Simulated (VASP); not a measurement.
# LaCu2 (P6/mmm) in VASP: single point with PBE

Aim: the single point of LaCu2 with PBE.

Program: VASP 6.6.1. These are calculated values, not measurements. Logs are shortened: lines on timing, memory, paths and dates and some standing lists are left out, and cuts for length are marked.

## 1. Starting point

It takes space group P6/mmm (No. 191, hexagonal). Conventional cell: a = 4.300 Å, b = 4.300 Å, c = 3.851 Å, α = 90.00°, β = 90.00°, γ = 120.00°. La (site symmetry 6/mmm) is surrounded by 12 Cu at 3.14 Å. Around Cu (site symmetry -6m2) lie 3 Cu at 2.48 Å.

The cell comes from a database or a generator and needn't be the stable form of this composition.

## 2. Single point, PBE

Input file INCAR:

```
SYSTEM = LaCu2
  PREC = Accurate
  ENCUT = 520
  EDIFF = 1E-6
  ISMEAR = 0
  SIGMA = 0.1
  LREAL = .False.
  LASPH = .True.
  NELM = 100
  ALGO = Normal
  ISIF = 2
  LWAVE = .False.
  LCHARG = .True.
  GGA = PE
  LELF = .True.
  LVHAR = .True.
  NBANDS = 24
```

Input file KPOINTS:

```
Automatic mesh
0
Gamma
  6 6 4
  0 0 0
```

Input file POSCAR:

```
LaCu2
1.0
    4.3002860000      0.0000000000      0.0000000000
   -2.1501430000      3.7241570000      0.0000000000
    0.0000000000      0.0000000000      3.8509630000
La Cu
1 2
Direct
    0.0000000000      0.0000000000      0.0000000000
    0.3333330000      0.6666670000      0.5000000000
    0.6666670000      0.3333330000      0.5000000000
```

Potentials or basis: VASP PAW PBE potentials, release 64 (La, Cu).

On the command line:

```console
$ cat potpaw_PBE.64/La/POTCAR potpaw_PBE.64/Cu/POTCAR > POTCAR
$ mpirun -np 1 vasp_std > vasp.out
```

OUTCAR:

```text
SYSTEM = LaCu2
   PREC = Accurate
   ENCUT = 520
   EDIFF = 1E-6
   ISMEAR = 0
   LREAL = .False.
   LASPH = .True.
   NELM = 100
   ISIF = 2
   GGA = PE

 ion  position               nearest neighbor table
   1  0.000  0.000  0.000-   2 3.14   3 3.14   2 3.14   3 3.14   3 3.14   3 3.14   2 3.14   2 3.14
                             3 3.14   3 3.14   2 3.14   2 3.14
   2  0.333  0.667  0.500-   3 2.48   3 2.48   3 2.48   1 3.14   1 3.14   1 3.14   1 3.14   1 3.14
                             1 3.14
   3  0.667  0.333  0.500-   2 2.48   2 2.48   2 2.48   1 3.14   1 3.14   1 3.14   1 3.14   1 3.14
                             1 3.14

  LATTYP: Found a hexagonal cell.
 ALAT       =     4.3002860000
 C/A-ratio  =     0.8955132287

  Lattice vectors:

 A1 = (   4.3002860000,   0.0000000000,   0.0000000000)
 A2 = (  -2.1501430000,   3.7241570000,   0.0000000000)
 A3 = (   0.0000000000,   0.0000000000,   3.8509630000)

Analysis of symmetry for initial positions (statically):
=====================================================================
 Subroutine PRICEL returns:
 Original cell was already a primitive cell.

 Routine SETGRP: Setting up the symmetry group for a
 hexagonal supercell.

 Subroutine GETGRP returns: Found 24 space group operations
 (whereof 24 operations were pure point group operations)
 out of a pool of 24 trial point group operations.

The static configuration has the point symmetry D_6h.

Analysis of symmetry for dynamics (positions and initial velocities):
=====================================================================
 Subroutine PRICEL returns:
 Original cell was already a primitive cell.

 Routine SETGRP: Setting up the symmetry group for a
 hexagonal supercell.

 Subroutine GETGRP returns: Found 24 space group operations
 (whereof 24 operations were pure point group operations)
 out of a pool of 24 trial point group operations.

The dynamic configuration has the point symmetry D_6h.

 Subroutine INISYM returns: Found 24 space group operations
 (whereof 24 operations are pure point group operations),
 and found     1 'primitive' translations

----------------------------------------------------------------------------------------

                                     Primitive cell

  volume of cell :      61.6729

  direct lattice vectors                    reciprocal lattice vectors
     4.300286000  0.000000000  0.000000000     0.232542673  0.134258572  0.000000000
    -2.150143000  3.724157000  0.000000000     0.000000000  0.268517144  0.000000000
     0.000000000  0.000000000  3.850963000     0.000000000  0.000000000  0.259675307

  length of vectors
     4.300286000  4.300286070  3.850963000     0.268517148  0.268517144  0.259675307

  position of ions in fractional coordinates (direct lattice)
     0.000000000  0.000000000  0.000000000
     0.333333000  0.666667000  0.500000000
     0.666667000  0.333333000  0.500000000

  ion indices of the primitive-cell ions
   primitive index   ion index
                 1           1
                 2           2
                 3           3

----------------------------------------------------------------------------------------

 KPOINTS: Automatic mesh

Automatic generation of k-mesh.
 Grid dimensions read from file:
 generate k-points for:    6    6    4

 Generating k-lattice:

  Cartesian coordinates                     Fractional coordinates (reciprocal lattice)
     0.038757112  0.022376429  0.000000000     0.166666667 -0.000000000  0.000000000
     0.000000000  0.044752857  0.000000000     0.000000000  0.166666667  0.000000000
     0.000000000  0.000000000  0.064918827     0.000000000  0.000000000  0.250000000

  Length of vectors
     0.044752858  0.044752857  0.064918827

  Shift w.r.t. Gamma in fractional coordinates (k-lattice)
     0.000000000  0.000000000  0.000000000

 Subroutine IBZKPT returns following result:
 ===========================================

 Found     21 irreducible k-points:

 Following reciprocal coordinates:
            Coordinates               Weight
  0.000000  0.000000  0.000000      1.000000
  0.166667 -0.000000  0.000000      6.000000
  0.333333 -0.000000  0.000000      6.000000
  0.500000  0.000000  0.000000      3.000000
  0.166667  0.166667  0.000000      6.000000
  0.333333  0.166667  0.000000     12.000000
[... 13 lines left out ...]
  0.333333  0.166667  0.500000     12.000000
  0.333333  0.333333  0.500000      2.000000
   k-points           NKPTS =     21   k-points in BZ     NKDIM =     21   number of bands    NBANDS=     24
   number of dos      NEDOS =    301   number of ions     NIONS =      3
   total plane-waves  NPLWV =  30720
   dimension x,y,z NGX =    32 NGY =   32 NGZ =   30
   dimension x,y,z NGXF=    64 NGYF=   64 NGZF=   60
   ions per type =               1   2
   NGX,Y,Z   is equivalent  to a cutoff of  12.37, 12.37, 12.95 a.u.
   NGXF,Y,Z  is equivalent  to a cutoff of  24.74, 24.74, 25.90 a.u.
 SYSTEM =  LaCu2
   PREC   = accura    normal or accurate (medium, high low for compatibility)
   ISTART =      0    job   : 0-new  1-cont  2-samecut
   ICHARG =      2    charge: 1-file 2-atom 10-const
   ISPIN  =      1    spin polarized calculation?
   LNONCOLLINEAR =      F non collinear calculations
   LSORBIT =      F    spin-orbit coupling
   LASPH  =      T    aspherical Exc in radial PAW
   ENCUT  =  520.0 eV  38.22 Ry    6.18 a.u.   8.00  8.00  7.16*2*pi/ulx,y,z
   NELM   =    100;   NELMIN=  2; NELMDL= -5     # of ELM steps
   EDIFF  = 0.1E-05   stopping-criterion for ELM
   LREAL  =      F    real-space projection
   EDIFFG = 0.1E-04   stopping-criterion for IOM
   NSW    =      0    number of steps for IOM
   IBRION =     -1    ionic relax: 0-MD 1-quasi-New 2-CG
   NFREE  =      0    steps in history (QN), initial steepest desc. (CG)
   ISIF   =      2    stress and relaxation
   ISYM   =      2    0-nonsym 1-usesym 2-fastsym
   POTIM  = 0.5000    time-step for ionic-motion
   TEBEG  =    0.0;   TEEND  =   0.0 temperature during run
   PSTRESS=    0.0 pullay stress
   NELECT =      33.0000    total number of electrons
   NUPDOWN=      -1.0000    fix difference up-down
   EMIN   =  10.00;   EMAX   =-10.00  energy-range for DOS
   EFERMI =   0.00;   METHOD = LEGACY
   ISMEAR =     0;   SIGMA  =   0.10  broadening in eV -4-tet -1-fermi 0-gaus
   EFERMI_NEDOS =   21; number of points for ismear=-14 and -15
   IALGO  =     38    algorithm
   IMIX   =      4    mixing-type and parameters
     AMIX     =   0.40;   BMIX     =  1.00
     AMIX_MAG =   1.60;   BMIX_MAG =  1.00
  volume/ion in A,a.u.               =      20.56       138.73
  Fermi-wavevector in a.u.,A,eV,Ry     =   1.329070  2.511579 24.033707  1.766428
  Thomas-Fermi vector in A             =   2.458260
   LORBIT       =      0    0 simple, 1 ext, 2 COOP (PROOUT), +10 PAW based schemes
   GGA     = PE    functional components
   LHFCALC =     F    Hartree Fock is set to
   AEXX    =    0.0000 exact exchange contribution
   IVDW    =     0    specifies the selected vdW correction
   LEPSILON=     F    determine dielectric tensor
   LRPA    =     F    only Hartree local field effects (RPA)
 non-spin polarized calculation
 Gauss-broadening in eV      SIGMA  =   0.10
  energy-cutoff  :      520.00
  volume of cell :       61.67
 maximum number of plane-waves:      1680
 NGX is ok and might be reduce to    32
   NGX = 15   NGY = 15   NGZ = 15

 number of electron      32.9999977 magnetization

 Free energy of the ion-electron system (eV)
  ---------------------------------------------------
  ext. energy  EPLUGINS =         0.00000000
  ---------------------------------------------------
  free energy    TOTEN  =       -12.99305403 eV

  energy without entropy =      -12.97531529  energy(sigma->0) =      -12.98418466

 E-fermi :   7.5027     XC(G=0): -10.7363

 val. band max:        7.5021322796   @ k =   0.0000   0.0000   0.2500
 cond. band min:       7.5157469607   @ k =   0.3333  -0.0000   0.5000
 fundamental gap:      0.0136146811
 Fermi energy:         7.5026883584

 k-point     1 :       0.0000    0.0000    0.0000
  band No.  band energies     occupation
      1     -25.0278      2.00000
      2      -8.6431      2.00000
      3      -8.6431      2.00000
      4      -8.5340      2.00000
      5       1.2209      2.00000
      6       3.7207      2.00000
[... 16 lines left out ...]
     23       9.8961      0.00000
     24       9.8961      0.00000

 k-point     2 :       0.1667   -0.0000    0.0000
  band No.  band energies     occupation
      1     -25.0208      2.00000
      2      -8.7494      2.00000
      3      -8.6643      2.00000
      4      -8.5251      2.00000
      5       1.6404      2.00000
      6       3.8574      2.00000
[... 16 lines left out ...]
     23       9.8519      0.00000
     24       9.9020      0.00000

 k-point     3 :       0.3333   -0.0000    0.0000
  band No.  band energies     occupation
      1     -25.0067      2.00000
      2      -8.9505      2.00000
      3      -8.7061      2.00000
      4      -8.5073      2.00000
      5       2.6892      2.00000
      6       3.7099      2.00000
[... 16 lines left out ...]
     23       9.8226      0.00000
     24       9.9140      0.00000
[... 433 lines left out ...]
 k-point    20 :       0.3333    0.1667    0.5000
  band No.  band energies     occupation
      1     -24.9500      2.00000
      2      -9.1364      2.00000
      3      -8.8689      2.00000
      4      -8.7008      2.00000
      5       3.0175      2.00000
      6       3.9021      2.00000
[... 16 lines left out ...]
     23       9.9045      0.00000
     24       9.9540      0.00000

 k-point    21 :       0.3333    0.3333    0.5000
  band No.  band energies     occupation
      1     -24.9469      2.00000
      2      -9.1227      2.00000
      3      -8.8124      2.00000
      4      -8.8124      2.00000
      5       3.6089      2.00000
      6       3.6089      2.00000
[... 16 lines left out ...]
     23       9.7949      0.00000
     24       9.9172      0.00000

------------------------ aborting loop because EDIFF is reached ----------------------------------------

  FORCE on cell =-STRESS in cart. coord.  units (eV):
  Direction    XX          YY          ZZ          XY          YZ          ZX
  --------------------------------------------------------------------------------------
  -------------------------------------------------------------------------------------
  Total        0.6494118      0.6494119      0.8877046      0.0000000      0.0000000      0.0000000
  in kB       16.8708167     16.8708174     23.0613329      0.0000000      0.0000000      0.0000000
  external PRESSURE =      18.9343223 kB  Pullay stress =       0.0000000 kB

 VOLUME and BASIS-vectors are now :
 -----------------------------------------------------------------------------
  energy-cutoff  :      520.00
  volume of cell :       61.67
      direct lattice vectors                 reciprocal lattice vectors
     4.300286000  0.000000000  0.000000000     0.232542673  0.134258572  0.000000000
    -2.150143000  3.724157000  0.000000000     0.000000000  0.268517144  0.000000000
     0.000000000  0.000000000  3.850963000     0.000000000  0.000000000  0.259675307

 POSITION                                       TOTAL-FORCE (eV/Angst)
 -----------------------------------------------------------------------------------
      0.00000      0.00000      0.00000         0.000000      0.000000      0.000000
     -0.00000      2.48277      1.92548         0.000000      0.000000      0.000000
      2.15015      1.24138      1.92548        -0.000000      0.000000      0.000000
 -----------------------------------------------------------------------------------
    total drift:                                0.000000     -0.000000      0.000000

  FREE ENERGIE OF THE ION-ELECTRON SYSTEM (eV)
  ---------------------------------------------------
  free  energy   TOTEN  =       -12.9930540281 eV

  energy  without entropy=      -12.9753152913  energy(sigma->0) =      -12.98418466
```

Wall time 40 s (1 thread of Intel Xeon Platinum 8259CL at 2.50GHz (Skylake/Cascade Lake), shared host); peak memory 0.21 GiB.

What came out:

| Property | Result |
| --- | --- |
| Free energy | -12.9931 eV |
| Pressure | 1.9 GPa |
| Band gap on the k mesh | none (metal or under the smearing width) |

Caveat: the k mesh is coarse (spacing up to 0.41 Å⁻¹), so the values aren't converged.
